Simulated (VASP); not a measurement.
# SmS (Fm-3m) in VASP: single point with PBE+U

Aim: the single point of SmS with PBE+U.

Program: VASP 6.6.1. These are calculated values, not measurements. Logs are shortened: lines on timing, memory, paths and dates and some standing lists are left out, and cuts for length are marked.

## (1) The structure

It takes space group Fm-3m (No. 225, cubic). Conventional cell: a = 5.939 Å, b = 5.939 Å, c = 5.939 Å, α = 90.00°, β = 90.00°, γ = 90.00°. Sm (site symmetry m-3m) has 6 S at 2.97 Å as nearest neighbours. S (site symmetry m-3m) has 6 Sm at 2.97 Å as nearest neighbours.

## (2) Single point, PBE+U, collinear spin, typed start

File INCAR:

```
  PREC = Accurate
  ENCUT = 520
  EDIFF = 1E-7
  ISMEAR = -1
  SIGMA = 0.1
  LREAL = F
  LASPH = T
  NELM = 150
  ALGO = Normal
  ISIF = 2
  LWAVE = F
  LCHARG = T
  ISPIN = 2
  MAGMOM = 5 5 0 0
  LORBIT = 11
  LMAXMIX = 6
  LDAU = T
  LDAUTYPE = 2
  LDAUL = 3 -1
  LDAUU = 3.8 0
  LDAUJ = 0 0
  LDAUPRINT = 1
  GGA = PE
  LELF = T
  LVHAR = T
  ISYM = 0
  NBANDS = 34
```

File KPOINTS:

```
regular mesh
0
Gamma
  6 3 6
```

File POSCAR:

```
SmS
1.0
    0.0000000000      2.9692590300      2.9692590300
    5.9385180600      0.0000000000      5.9385180600
    2.9692590300      2.9692590300      0.0000000000
Sm S
2 2
Direct
    0.5000000000      0.2500000000      0.5000000000
    0.5000000000      0.7500000000      0.5000000000
    0.0000000000      0.0000000000      0.0000000000
    0.0000000000      0.5000000000      0.0000000000
```

Potentials or basis: VASP PAW PBE potentials, release 64 (Sm, S).

Launch:

```sh
$ cat potpaw_PBE.64/Sm/POTCAR potpaw_PBE.64/S/POTCAR > POTCAR
$ mpirun -np 1 vasp_std > vasp.out
```

OUTCAR:

```text
PREC = Accurate
   ENCUT = 520
   EDIFF = 1E-7
   ISMEAR = -1
   LREAL = F
   LASPH = T
   NELM = 150
   ISIF = 2
   ISPIN = 2
   LORBIT = 11
   GGA = PE
   ISYM = 0

 ion  position               nearest neighbor table
   1  0.500  0.250  0.500-   3 2.97   3 2.97   4 2.97   3 2.97   4 2.97   4 2.97
   2  0.500  0.750  0.500-   4 2.97   3 2.97   4 2.97   3 2.97   4 2.97   3 2.97
   3  0.000  0.000  0.000-   2 2.97   1 2.97   2 2.97   1 2.97   2 2.97   1 2.97
   4  0.000  0.500  0.000-   1 2.97   1 2.97   2 2.97   1 2.97   2 2.97   2 2.97

IMPORTANT INFORMATION: All symmetrisations will be switched off!
NOSYMM: (Re-)initialisation of all symmetry stuff for point group C_1.

----------------------------------------------------------------------------------------

                                     Primitive cell

  volume of cell :     104.7139

  direct lattice vectors                    reciprocal lattice vectors
     0.000000000  2.969259030  2.969259030    -0.168392180  0.168392180  0.168392180
     5.938518060  0.000000000  5.938518060     0.084196090 -0.084196090  0.084196090
     2.969259030  2.969259030  0.000000000     0.168392180  0.168392180 -0.168392180

  length of vectors
     4.199166390  8.398332781  4.199166390     0.291663811  0.145831905  0.291663811

  position of ions in fractional coordinates (direct lattice)
     0.500000000  0.250000000  0.500000000
     0.500000000  0.750000000  0.500000000
     0.000000000  0.000000000  0.000000000
     0.000000000  0.500000000  0.000000000

  ion indices of the primitive-cell ions
   primitive index   ion index
                 1           1
                 2           2
                 3           3
                 4           4

----------------------------------------------------------------------------------------

 KPOINTS: regular mesh

Automatic generation of k-mesh.
 Grid dimensions read from file:
 generate k-points for:    6    3    6

 Generating k-lattice:

  Cartesian coordinates                     Fractional coordinates (reciprocal lattice)
    -0.028065363  0.028065363  0.028065363     0.166666667  0.000000000  0.000000000
     0.028065363 -0.028065363  0.028065363     0.000000000  0.333333333  0.000000000
     0.028065363  0.028065363 -0.028065363     0.000000000  0.000000000  0.166666667

  Length of vectors
     0.048610635  0.048610635  0.048610635

  Shift w.r.t. Gamma in fractional coordinates (k-lattice)
     0.000000000  0.000000000  0.000000000

 -----------------------------------------------------------------------------
|                                                                             |
|           W    W    AA    RRRRR   N    N  II  N    N   GGGG   !!!           |
|           W    W   A  A   R    R  NN   N  II  NN   N  G    G  !!!           |
[... 146 lines left out ...]

atom =   2  type =  1  l = 3

 onsite density matrix

spin component  1

  0.7074 -0.0494 -0.1455 -0.2874  0.1229  0.0114 -0.2071
 -0.0494  0.9399 -0.0293 -0.0642  0.0267  0.0037 -0.0399
 -0.1455 -0.0293  0.8744 -0.1827  0.0726  0.0026 -0.1128
 -0.2874 -0.0642 -0.1827  0.5541  0.1733  0.0243 -0.2380
  0.1229  0.0267  0.0726  0.1733  0.8872 -0.0165  0.1081
  0.0114  0.0037  0.0026  0.0243 -0.0165  0.9570  0.0150
 -0.2071 -0.0399 -0.1128 -0.2380  0.1081  0.0150  0.7932

spin component  2

  0.0024  0.0000  0.0011  0.0001 -0.0000 -0.0000  0.0000
  0.0000  0.0000  0.0000  0.0000 -0.0000 -0.0000  0.0000
  0.0011  0.0000  0.0018  0.0000 -0.0000 -0.0000  0.0000
  0.0001  0.0000  0.0000  0.0032 -0.0001 -0.0000  0.0001
 -0.0000 -0.0000 -0.0000 -0.0001  0.0018  0.0000 -0.0011
 -0.0000 -0.0000 -0.0000 -0.0000  0.0000  0.0009  0.0000
  0.0000  0.0000  0.0000  0.0001 -0.0011  0.0000  0.0023

 occupancies and eigenvectors

  o =  0.0000  v =  0.0000  0.0000  0.0000  0.0000  0.0000  0.0000  0.0000 -0.0080  0.9999 -0.0028 -0.0055  0.0065  0.0026 -0.0062      0.0000  0.0000  0.0000  0.0000  0.0000  0.0000  0.0000  0.0000  0.0000  0.0000  0.0000  0.0000  0.0000  0.0000
  o =  0.0009  v =  0.0000  0.0000  0.0000  0.0000  0.0000  0.0000  0.0000  0.0720 -0.0006 -0.0897  0.0060 -0.5581  0.6927 -0.4421      0.0000  0.0000  0.0000  0.0000  0.0000  0.0000  0.0000  0.0000  0.0000  0.0000  0.0000  0.0000  0.0000  0.0000
  o =  0.0009  v =  0.0000  0.0000  0.0000  0.0000  0.0000  0.0000  0.0000 -0.5926 -0.0031  0.7801  0.0165  0.0323  0.1969  0.0130      0.0000  0.0000  0.0000  0.0000  0.0000  0.0000  0.0000  0.0000  0.0000  0.0000  0.0000  0.0000  0.0000  0.0000
  o =  0.0009  v =  0.0000  0.0000  0.0000  0.0000  0.0000  0.0000  0.0000  0.1076 -0.0021 -0.1236  0.0042  0.5546  0.6937  0.4294      0.0000  0.0000  0.0000  0.0000  0.0000  0.0000  0.0000  0.0000  0.0000  0.0000  0.0000  0.0000  0.0000  0.0000
  o =  0.0031  v =  0.0000  0.0000  0.0000  0.0000  0.0000  0.0000  0.0000  0.1381  0.0035  0.1258 -0.7122 -0.4183  0.0105  0.5318      0.0000  0.0000  0.0000  0.0000  0.0000  0.0000  0.0000  0.0000  0.0000  0.0000  0.0000  0.0000  0.0000  0.0000
  o =  0.0031  v =  0.0000  0.0000  0.0000  0.0000  0.0000  0.0000  0.0000  0.5687 -0.0015  0.4346 -0.3736  0.3604 -0.0074 -0.4672      0.0000  0.0000  0.0000  0.0000  0.0000  0.0000  0.0000  0.0000  0.0000  0.0000  0.0000  0.0000  0.0000  0.0000
  o =  0.0034  v =  0.0000  0.0000  0.0000  0.0000  0.0000  0.0000  0.0000 -0.5381 -0.0126 -0.4042 -0.5940  0.2740  0.0094 -0.3448      0.0000  0.0000  0.0000  0.0000  0.0000  0.0000  0.0000  0.0000  0.0000  0.0000  0.0000  0.0000  0.0000  0.0000
  o =  0.0051  v = -0.4994 -0.1049 -0.2973 -0.6381  0.2735  0.0347 -0.4099  0.0000  0.0000  0.0000  0.0000  0.0000  0.0000  0.0000      0.0000  0.0000  0.0000  0.0000  0.0000  0.0000  0.0000  0.0000  0.0000  0.0000  0.0000  0.0000  0.0000  0.0000
  o =  0.9164  v =  0.6125 -0.0259  0.0555 -0.6323  0.2341  0.1622  0.3744  0.0000  0.0000  0.0000  0.0000  0.0000  0.0000  0.0000      0.0000  0.0000  0.0000  0.0000  0.0000  0.0000  0.0000  0.0000  0.0000  0.0000  0.0000  0.0000  0.0000  0.0000
  o =  0.9437  v =  0.0808  0.0583  0.5419  0.1705  0.4450  0.5334 -0.4298  0.0000  0.0000  0.0000  0.0000  0.0000  0.0000  0.0000      0.0000  0.0000  0.0000  0.0000  0.0000  0.0000  0.0000  0.0000  0.0000  0.0000  0.0000  0.0000  0.0000  0.0000
  o =  0.9503  v =  0.0148 -0.9905  0.0886  0.0768 -0.0410  0.0487  0.0284  0.0000  0.0000  0.0000  0.0000  0.0000  0.0000  0.0000      0.0000  0.0000  0.0000  0.0000  0.0000  0.0000  0.0000  0.0000  0.0000  0.0000  0.0000  0.0000  0.0000  0.0000
  o =  0.9645  v =  0.5059 -0.0516 -0.1212  0.0854  0.2268 -0.6062 -0.5482  0.0000  0.0000  0.0000  0.0000  0.0000  0.0000  0.0000      0.0000  0.0000  0.0000  0.0000  0.0000  0.0000  0.0000  0.0000  0.0000  0.0000  0.0000  0.0000  0.0000  0.0000
  o =  0.9658  v = -0.0354  0.0329  0.6382 -0.3881 -0.5803 -0.2237 -0.2301  0.0000  0.0000  0.0000  0.0000  0.0000  0.0000  0.0000      0.0000  0.0000  0.0000  0.0000  0.0000  0.0000  0.0000  0.0000  0.0000  0.0000  0.0000  0.0000  0.0000  0.0000
  o =  0.9674  v =  0.3339  0.0020 -0.4302 -0.0097 -0.5314  0.5178 -0.3909  0.0000  0.0000  0.0000  0.0000  0.0000  0.0000  0.0000      0.0000  0.0000  0.0000  0.0000  0.0000  0.0000  0.0000  0.0000  0.0000  0.0000  0.0000  0.0000  0.0000  0.0000

 number of electron      44.0000004 magnetization      11.9447339

 Free energy of the ion-electron system (eV)
  ---------------------------------------------------
  ext. energy  EPLUGINS =         0.00000000
  ---------------------------------------------------
  free energy    TOTEN  =       -34.14196599 eV

  energy without entropy =      -34.07941222  energy(sigma->0) =      -34.11068911

 E-fermi :   4.3477     XC(G=0):  -9.6709

 val. band max:        4.2181522639   @ k =   0.0000   0.0000   0.5000
 cond. band min:       4.5690173329   @ k =  -0.3333   0.3333   0.0000
 fundamental gap:      0.3508650690
 Fermi energy:         4.3477077568

 spin component 1

 k-point     1 :       0.0000    0.0000    0.0000
  band No.  band energies     occupation
      1     -34.9989      1.00000
      2     -34.9720      1.00000
      3     -15.1177      1.00000
      4     -14.7079      1.00000
      5     -14.7069      1.00000
      6     -14.6774      1.00000
[... 1769 lines left out ...]
     33      11.2161      0.00000
     34      11.2296      0.00000

 [... further k-points ...]

------------------------ aborting loop because EDIFF is reached ----------------------------------------

  FORCE on cell =-STRESS in cart. coord.  units (eV):
  Direction    XX          YY          ZZ          XY          YZ          ZX
  --------------------------------------------------------------------------------------
  -------------------------------------------------------------------------------------
  Total        0.2025161      0.2046981      0.2163136      0.0287818      0.0000309      0.0085309
  in kB        3.0986022      3.1319878      3.3097120      0.4403767      0.0004724      0.1305274
  external PRESSURE =       3.1801007 kB  Pullay stress =       0.0000000 kB

 VOLUME and BASIS-vectors are now :
 -----------------------------------------------------------------------------
  energy-cutoff  :      520.00
  volume of cell :      104.71
      direct lattice vectors                 reciprocal lattice vectors
     0.000000000  2.969259030  2.969259030    -0.168392180  0.168392180  0.168392180
     5.938518060  0.000000000  5.938518060     0.084196090 -0.084196090  0.084196090
     2.969259030  2.969259030  0.000000000     0.168392180  0.168392180 -0.168392180

 POSITION                                       TOTAL-FORCE (eV/Angst)
 -----------------------------------------------------------------------------------
      2.96926      2.96926      2.96926        -0.000004      0.000010     -0.000002
      5.93852      2.96926      5.93852         0.000002     -0.000001      0.000000
      0.00000      0.00000      0.00000         0.005831     -0.008420      0.005452
      2.96926      0.00000      2.96926        -0.005829      0.008412     -0.005451
 -----------------------------------------------------------------------------------
    total drift:                               -0.000007      0.000010     -0.000002

  FREE ENERGIE OF THE ION-ELECTRON SYSTEM (eV)
  ---------------------------------------------------
  free  energy   TOTEN  =       -34.1419659945 eV

  energy  without entropy=      -34.0794122183  energy(sigma->0) =      -34.11068911

 total charge

# of ion       s       p       d       f       tot
--------------------------------------------------
    1        2.026   5.700   0.287   5.716  13.728
    2        2.026   5.700   0.286   5.718  13.730
    3        1.317   2.446   0.000   0.000   3.764
    4        1.317   2.446   0.000   0.000   3.764
--------------------------------------------------
tot          6.686  16.293   0.573  11.433  34.985

 magnetization (x)

# of ion       s       p       d       f       tot
--------------------------------------------------
    1       -0.021  -0.101   0.064   5.692   5.634
    2       -0.021  -0.101   0.064   5.694   5.637
    3       -0.006  -0.058   0.000   0.000  -0.065
    4       -0.006  -0.058   0.000   0.000  -0.065
--------------------------------------------------
tot         -0.055  -0.318   0.129  11.386  11.141
```

Run time: 22 min. Hardware: 1 thread of Intel Xeon 6975P-C (Granite Rapids), shared host; peak memory 0.53 GiB.

What came out:

```
Free energy                                           : -34.1420 eV
Pressure                                              : 0.3 GPa
Band gap on the k mesh                                : none (metal or under the smearing width)
Net moment                                            : 11.94 μB per cell
Site moments                                          : Sm +5.63, +5.64; S -0.07 μB
Valence electrons inside the program's atomic spheres : Sm 13.73; S 3.76
```

Levels at points of the mesh, in eV from the Fermi level:
Spin up:
```
           k point  band 24  band 25  band 26  band 27  band 28  band 29  band 30  band 31  band 32  band 33
(0.00, 0.00, 0.00)    -0.54    -0.46    -0.25    -0.18    -0.15     1.17     1.22     1.23     1.23     2.14
(0.50, 0.00, 0.00)    -0.56    -0.55    -0.48    -0.45    -0.39    -0.19     2.65     3.23     3.33     3.46
(0.50, 0.00, 0.50)    -0.54    -0.49    -0.46    -0.40    -0.36    -0.22     2.87     3.22     3.33     3.45
(0.00, 0.00, 0.50)    -0.54    -0.49    -0.46    -0.39    -0.35    -0.24     2.83     3.22     3.33     3.45
```
Spin down:
```csv
k point,band 13,band 14,band 15,band 16,band 17,band 18,band 19,band 20
"(0.00, 0.00, 0.00)",-3.70,-2.48,-2.48,-2.47,1.70,1.89,1.90,1.93
"(0.50, 0.00, 0.00)",-3.70,-3.54,-2.80,-2.80,-0.14,3.26,4.05,4.15
"(0.50, 0.00, 0.50)",-3.70,-3.54,-2.80,-2.80,-0.13,3.28,4.03,4.18
"(0.00, 0.00, 0.50)",-3.70,-3.54,-2.80,-2.80,-0.13,3.28,4.03,4.18
```

Eigenvalues of the final occupation matrices:
```csv
site,spin,trace,eigenvalues
site 1 f,1,5.71,0.01 0.90 0.95 0.95 0.96 0.97 0.97
site 1 f,2,0.01,0.00 0.00 0.00 0.00 0.00 0.00 0.00
site 2 f,1,5.71,0.01 0.92 0.94 0.95 0.96 0.97 0.97
site 2 f,2,0.01,0.00 0.00 0.00 0.00 0.00 0.00 0.00
```

Caveat: the magnetic or orbital state may not be the lowest; spin-orbit coupling is left out, which moves the levels of the heavy elements. The state reached can hang on the start; a lower one may exist.
